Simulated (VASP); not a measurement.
# ScPt (Pm-3m) in VASP: a series of runs

ScPt is run at these levels: PBEsol; tasks: single point, relaxation of cell and atoms.

All numbers are computed with VASP 6.6.1; they aren't measurements. Logs are shortened: lines on timing, memory, paths and dates and some standing lists are left out, and cuts for length are marked.

**1. The cell of the first run**

The structure is cubic, space group Pm-3m (No. 221). The conventional cell has a = 3.260 Å, b = 3.260 Å, c = 3.260 Å, α = 90.00°, β = 90.00°, γ = 90.00°. Within 3.7 Å of Sc (site symmetry m-3m) lie 8 Pt at 2.82 Å and 6 Sc at 3.26 Å. Pt (site symmetry m-3m) has 8 Sc at 2.82 Å and 6 Pt at 3.26 Å within 3.7 Å.

**2. Single point, PBEsol**

INCAR reads:

```
PREC = Accurate
ENCUT = 520
EDIFF = 1E-7
ISMEAR = 1
SIGMA = 0.1
LREAL = False
LASPH = True
NELM = 80
ALGO = Normal
ISIF = 2
LWAVE = False
LCHARG = True
GGA = PS
LELF = True
LVHAR = True
NBANDS = 18
```

KPOINTS reads:

```
regular mesh
0
Gamma
  14 14 14
```

POSCAR reads:

```
ScPt
1.0
    3.2603523910      0.0000000000      0.0000000000
    0.0000000000      3.2603523910      0.0000000000
    0.0000000000      0.0000000000      3.2603523910
Sc Pt
1 1
Direct
    0.5000000000      0.5000000000      0.5000000000
    0.0000000000      0.0000000000      0.0000000000
```

Potentials or basis: VASP PAW PBE potentials, release 64 (Sc_sv, Pt).

Launch:

```sh
$ cat potpaw_PBE.64/Sc_sv/POTCAR potpaw_PBE.64/Pt/POTCAR > POTCAR
$ mpirun -np 1 vasp_std > vasp.out
```

OUTCAR:

```text
PREC = Accurate
   ENCUT = 520
   EDIFF = 1E-7
   ISMEAR = 1
   LREAL = False
   LASPH = True
   NELM = 80
   ISIF = 2
   GGA = PS

 ion  position               nearest neighbor table
   1  0.500  0.500  0.500-   2 2.82   2 2.82   2 2.82   2 2.82   2 2.82   2 2.82   2 2.82   2 2.82

   2  0.000  0.000  0.000-   1 2.82   1 2.82   1 2.82   1 2.82   1 2.82   1 2.82   1 2.82   1 2.82

  LATTYP: Found a simple cubic cell.
 ALAT       =     3.2603523910

  Lattice vectors:

 A1 = (   3.2603523910,   0.0000000000,   0.0000000000)
 A2 = (   0.0000000000,   3.2603523910,   0.0000000000)
 A3 = (   0.0000000000,   0.0000000000,   3.2603523910)

Analysis of symmetry for initial positions (statically):
=====================================================================
 Subroutine PRICEL returns:
 Original cell was already a primitive cell.

 Routine SETGRP: Setting up the symmetry group for a
 simple cubic supercell.

 Subroutine GETGRP returns: Found 48 space group operations
 (whereof 48 operations were pure point group operations)
 out of a pool of 48 trial point group operations.

The static configuration has the point symmetry O_h .

Analysis of symmetry for dynamics (positions and initial velocities):
=====================================================================
 Subroutine PRICEL returns:
 Original cell was already a primitive cell.

 Routine SETGRP: Setting up the symmetry group for a
 simple cubic supercell.

 Subroutine GETGRP returns: Found 48 space group operations
 (whereof 48 operations were pure point group operations)
 out of a pool of 48 trial point group operations.

The dynamic configuration has the point symmetry O_h .

 Subroutine INISYM returns: Found 48 space group operations
 (whereof 48 operations are pure point group operations),
 and found     1 'primitive' translations

----------------------------------------------------------------------------------------

                                     Primitive cell

  volume of cell :      34.6572

  direct lattice vectors                    reciprocal lattice vectors
     3.260352391  0.000000000  0.000000000     0.306715312  0.000000000  0.000000000
     0.000000000  3.260352391  0.000000000     0.000000000  0.306715312  0.000000000
     0.000000000  0.000000000  3.260352391     0.000000000  0.000000000  0.306715312

  length of vectors
     3.260352391  3.260352391  3.260352391     0.306715312  0.306715312  0.306715312

[... 79 lines left out ...]
   NELM   =     80;   NELMIN=  2; NELMDL= -5     # of ELM steps
   EDIFF  = 0.1E-06   stopping-criterion for ELM
   LREAL  =      F    real-space projection
   EDIFFG = 0.1E-05   stopping-criterion for IOM
   NSW    =      0    number of steps for IOM
   IBRION =     -1    ionic relax: 0-MD 1-quasi-New 2-CG
   NFREE  =      0    steps in history (QN), initial steepest desc. (CG)
   ISIF   =      2    stress and relaxation
   ISYM   =      2    0-nonsym 1-usesym 2-fastsym
   POTIM  = 0.5000    time-step for ionic-motion
   TEBEG  =    0.0;   TEEND  =   0.0 temperature during run
   PSTRESS=    0.0 pullay stress
   NELECT =      21.0000    total number of electrons
   NUPDOWN=      -1.0000    fix difference up-down
   EMIN   =  10.00;   EMAX   =-10.00  energy-range for DOS
   EFERMI =   0.00;   METHOD = LEGACY
   ISMEAR =     1;   SIGMA  =   0.10  broadening in eV -4-tet -1-fermi 0-gaus
   EFERMI_NEDOS =   21; number of points for ismear=-14 and -15
   IALGO  =     38    algorithm
   IMIX   =      4    mixing-type and parameters
     AMIX     =   0.40;   BMIX     =  1.00
     AMIX_MAG =   1.60;   BMIX_MAG =  1.00
  volume/ion in A,a.u.               =      17.33       116.94
  Fermi-wavevector in a.u.,A,eV,Ry     =   1.385320  2.617875 26.111091  1.919111
  Thomas-Fermi vector in A             =   2.509741
   LORBIT       =      0    0 simple, 1 ext, 2 COOP (PROOUT), +10 PAW based schemes
   GGA     = PS    functional components
   LHFCALC =     F    Hartree Fock is set to
   AEXX    =    0.0000 exact exchange contribution
   IVDW    =     0    specifies the selected vdW correction
   LEPSILON=     F    determine dielectric tensor
   LRPA    =     F    only Hartree local field effects (RPA)
 non-spin polarized calculation
 Methfessel and Paxton  Order N= 1 SIGMA  =   0.10
  energy-cutoff  :      520.00
  volume of cell :       34.66
 maximum number of plane-waves:       952
   NGX = 13   NGY = 13   NGZ = 13

 number of electron      20.9999993 magnetization

 Free energy of the ion-electron system (eV)
  ---------------------------------------------------
  ext. energy  EPLUGINS =         0.00000000
  ---------------------------------------------------
  free energy    TOTEN  =       -15.97527735 eV

  energy without entropy =      -15.97569757  energy(sigma->0) =      -15.97541742

 E-fermi :   7.9782     XC(G=0): -12.1600

 val. band max:        7.9613020570   @ k =   0.4286   0.0000   0.0000
 cond. band min:       7.9941145553   @ k =   0.5000   0.0714   0.0000
 fundamental gap:      0.0328124984
 Fermi energy:         7.9782434964

 k-point     1 :       0.0000    0.0000    0.0000
  band No.  band energies     occupation
      1     -41.5713      2.00000
      2     -20.1914      2.00000
      3     -20.1914      2.00000
      4     -20.1914      2.00000
      5      -0.1909      2.00000
      6       2.7116      2.00000
[... 481 lines left out ...]
      5       2.1303      2.00000
      6       3.4374      2.00000
[... 10 lines left out ...]
     17      16.5871      0.00000
     18      20.5477      0.00000

 [... further k-points ...]

------------------------ aborting loop because EDIFF is reached ----------------------------------------

  FORCE on cell =-STRESS in cart. coord.  units (eV):
  Direction    XX          YY          ZZ          XY          YZ          ZX
  --------------------------------------------------------------------------------------
  -------------------------------------------------------------------------------------
  Total        0.0246396      0.0246396      0.0246396      0.0000000      0.0000000     -0.0000000
  in kB        1.1390689      1.1390689      1.1390689      0.0000000      0.0000000     -0.0000000
  external PRESSURE =       1.1390689 kB  Pullay stress =       0.0000000 kB

 VOLUME and BASIS-vectors are now :
 -----------------------------------------------------------------------------
  energy-cutoff  :      520.00
  volume of cell :       34.66
      direct lattice vectors                 reciprocal lattice vectors
     3.260352391  0.000000000  0.000000000     0.306715312  0.000000000  0.000000000
     0.000000000  3.260352391  0.000000000     0.000000000  0.306715312  0.000000000
     0.000000000  0.000000000  3.260352391     0.000000000  0.000000000  0.306715312

 POSITION                                       TOTAL-FORCE (eV/Angst)
 -----------------------------------------------------------------------------------
      1.63018      1.63018      1.63018         0.000000      0.000000      0.000000
      0.00000      0.00000      0.00000         0.000000      0.000000      0.000000
 -----------------------------------------------------------------------------------
    total drift:                                0.000000      0.000000     -0.000000

  FREE ENERGIE OF THE ION-ELECTRON SYSTEM (eV)
  ---------------------------------------------------
  free  energy   TOTEN  =       -15.9752773493 eV

  energy  without entropy=      -15.9756975741  energy(sigma->0) =      -15.97541742
```

OSZICAR:

```text
N       E                     dE             d eps       ncg     rms          rms(c)
DAV:   1     0.191715516623E+03    0.19172E+03   -0.10515E+04  4464   0.121E+03
DAV:   2    -0.793218377252E+01   -0.19965E+03   -0.19309E+03  4376   0.360E+02
DAV:   3    -0.171631564039E+02   -0.92310E+01   -0.87103E+01  5440   0.843E+01
DAV:   4    -0.173907699683E+02   -0.22761E+00   -0.22694E+00  6056   0.133E+01
DAV:   5    -0.173940554633E+02   -0.32855E-02   -0.32852E-02  5700   0.140E+00    0.103E+01
DAV:   6    -0.161999802832E+02    0.11941E+01   -0.17295E+00  6050   0.181E+01    0.411E+00
DAV:   7    -0.159931151325E+02    0.20687E+00   -0.70491E-01  6398   0.767E+00    0.961E-01
DAV:   8    -0.159802173469E+02    0.12898E-01   -0.44406E-02  6550   0.176E+00    0.572E-01
DAV:   9    -0.159759858459E+02    0.42315E-02   -0.16771E-02  5362   0.191E+00    0.230E-01
DAV:  10    -0.159753283254E+02    0.65752E-03   -0.40945E-03  5742   0.870E-01    0.536E-02
DAV:  11    -0.159752787724E+02    0.49553E-04   -0.19401E-04  6410   0.178E-01    0.804E-03
DAV:  12    -0.159752772545E+02    0.15179E-05   -0.82016E-06  6688   0.295E-02    0.299E-03
DAV:  13    -0.159752773493E+02   -0.94739E-07   -0.58246E-07  6184   0.945E-03
   1 F= -.15975277E+02 E0= -.15975417E+02  d E =0.420225E-03
```

stdout:

```text
POSCAR found type information on POSCAR ScPt
 POSCAR found :  2 types and       2 ions
 scaLAPACK will be used
 -----------------------------------------------------------------------------
|                                                                             |
|                                                                             |
|     You enforced a specific xc type in the INCAR file but a different       |
|     I HOPE YOU KNOW WHAT YOU ARE DOING!                                     |
|                                                                             |
 -----------------------------------------------------------------------------

 LDA part: xc-table for (Slater+PW92), standard interpolation
 POSCAR, INCAR and KPOINTS ok, starting setup
 FFT: planning ... GRIDC
 FFT: planning ... GRID_SOFT
 FFT: planning ... GRID
 WAVECAR not read
 entering main loop
```

It took 60 s on 1 thread of Intel Xeon Platinum 8259CL at 2.50GHz (Skylake/Cascade Lake), shared host; peak memory 0.2 GiB.

Results:

| Quantity | Value |
| --- | --- |
| Free energy | -15.9753 eV |
| Pressure | 0.1 GPa |
| Band gap on the k mesh | zero (an odd number of electrons rules out a gap without spin polarisation) |

Levels at points of the mesh, in eV from the Fermi level:
| k point | band 8 | band 9 | band 10 | band 11 | band 12 | band 13 |
| --- | --- | --- | --- | --- | --- | --- |
| (0.00, 0.00, 0.00) | -2.83 | -2.83 | -2.83 | 1.51 | 1.51 | 3.55 |
| (0.50, 0.00, 0.00) | -3.23 | -3.23 | -2.42 | -0.87 | -0.11 | 1.23 |
| (0.50, 0.50, 0.00) | -3.90 | -1.57 | -0.78 | 0.30 | 0.30 | 2.02 |
| (0.50, 0.50, 0.50) | -1.51 | -1.51 | -1.41 | -1.41 | -1.41 | 3.13 |

Caveat: the PAW data sets were made with another functional, which shifts forces and pressure a little; spin-orbit coupling is left out, which moves the levels of the heavy elements.

**3. Relaxation of cell and atoms, PBEsol**

This run uses another cell than the first one, of 17.48 Å³/atom.

INCAR reads:

```
SYSTEM = ScPt
PREC     = Accurate       ! precision mode
ENCUT    = 600            ! plane-wave cutoff, eV
EDIFF    = 1E-6           ! SCF threshold, eV
ISMEAR   = 1              ! smearing method
SIGMA    = 0.1            ! smearing width, eV
LREAL    = .FALSE.        ! projectors in reciprocal space
LASPH    = .TRUE.         ! aspherical terms in the spheres
NELM     = 80             ! most SCF steps
ALGO     = Normal         ! electronic algorithm
ISIF     = 3              ! what is computed and relaxed
LWAVE    = .FALSE.        ! write WAVECAR
LCHARG   = .FALSE.        ! write CHGCAR
GGA      = PS             ! functional
IBRION   = 2              ! ionic algorithm
NSW      = 60             ! ionic steps
EDIFFG   = -0.01          ! ionic threshold
```

KPOINTS reads:

```
Automatic mesh
0
G
  14 14 14
  0 0 0
```

POSCAR reads:

```
ScPt
1.0
    3.2700000000      0.0000000000      0.0000000000
    0.0000000000      3.2700000000      0.0000000000
    0.0000000000      0.0000000000      3.2700000000
Sc Pt
1 1
Direct
    0.5000000000      0.5000000000      0.5000000000
    0.0000000000      0.0000000000      0.0000000000
```

Potentials or basis: VASP PAW PBE potentials, release 64 (Sc_sv, Pt).

Launch:

```sh
$ cat potpaw_PBE.64/Sc_sv/POTCAR potpaw_PBE.64/Pt/POTCAR > POTCAR
$ mpirun -np 1 vasp_std > vasp.out
```

Run time: 2.7 min. Hardware: 1 thread of Intel Xeon Platinum 8259CL at 2.50GHz (Skylake/Cascade Lake), shared host; peak memory 0.23 GiB.

It converged, with:

```
Free energy                           : -15.9757 eV
Relaxed volume                        : 17.35 Å³/atom
Relaxed cell                          : a = 3.262 Å, b = 3.262 Å, c = 3.262 Å, α = 90.00°, β = 90.00°, γ = 90.00°
Space group after relaxing (to 0.1 Å) : Pm-3m (No. 221)
Energy gained by relaxing             : 0.5 meV/atom
Ionic steps                           : 3
Pressure after relaxing               : 0.0 GPa
Band gap on the k mesh                : zero (an odd number of electrons rules out a gap without spin polarisation)
```

The path:
| step | energy change (eV) | largest force (eV/Å) | pressure (GPa) | volume (Å³) |
| --- | --- | --- | --- | --- |
| 1 | 0.0000 | 0.0000 | -1.15 | 34.97 |
| 2 | 0.0009 | 0.0000 | 1.62 | 34.33 |
| 3 | -0.0010 | 0.0000 | 0.00 | 34.70 |

Final structure:
```xyz
2
Lattice="3.2618 0.0000 0.0000 0.0000 3.2618 0.0000 0.0000 0.0000 3.2618" Properties=species:S:1:pos:R:3 pbc="T T T"
Sc    1.6309    1.6309    1.6309
Pt    0.0000    0.0000    0.0000
```

Levels at points of the mesh, in eV from the Fermi level:
| k point | band 8 | band 9 | band 10 | band 11 | band 12 | band 13 |
| --- | --- | --- | --- | --- | --- | --- |
| (0.00, 0.00, 0.00) | -2.83 | -2.83 | -2.83 | 1.50 | 1.50 | 3.54 |
| (0.50, 0.00, 0.00) | -3.22 | -3.22 | -2.42 | -0.87 | -0.11 | 1.22 |
| (0.50, 0.50, 0.00) | -3.89 | -1.57 | -0.78 | 0.30 | 0.30 | 2.02 |
| (0.50, 0.50, 0.50) | -1.51 | -1.51 | -1.41 | -1.41 | -1.41 | 3.12 |

Caveat: the PAW data sets were made with another functional, which shifts forces and pressure a little; spin-orbit coupling is left out, which moves the levels of the heavy elements.
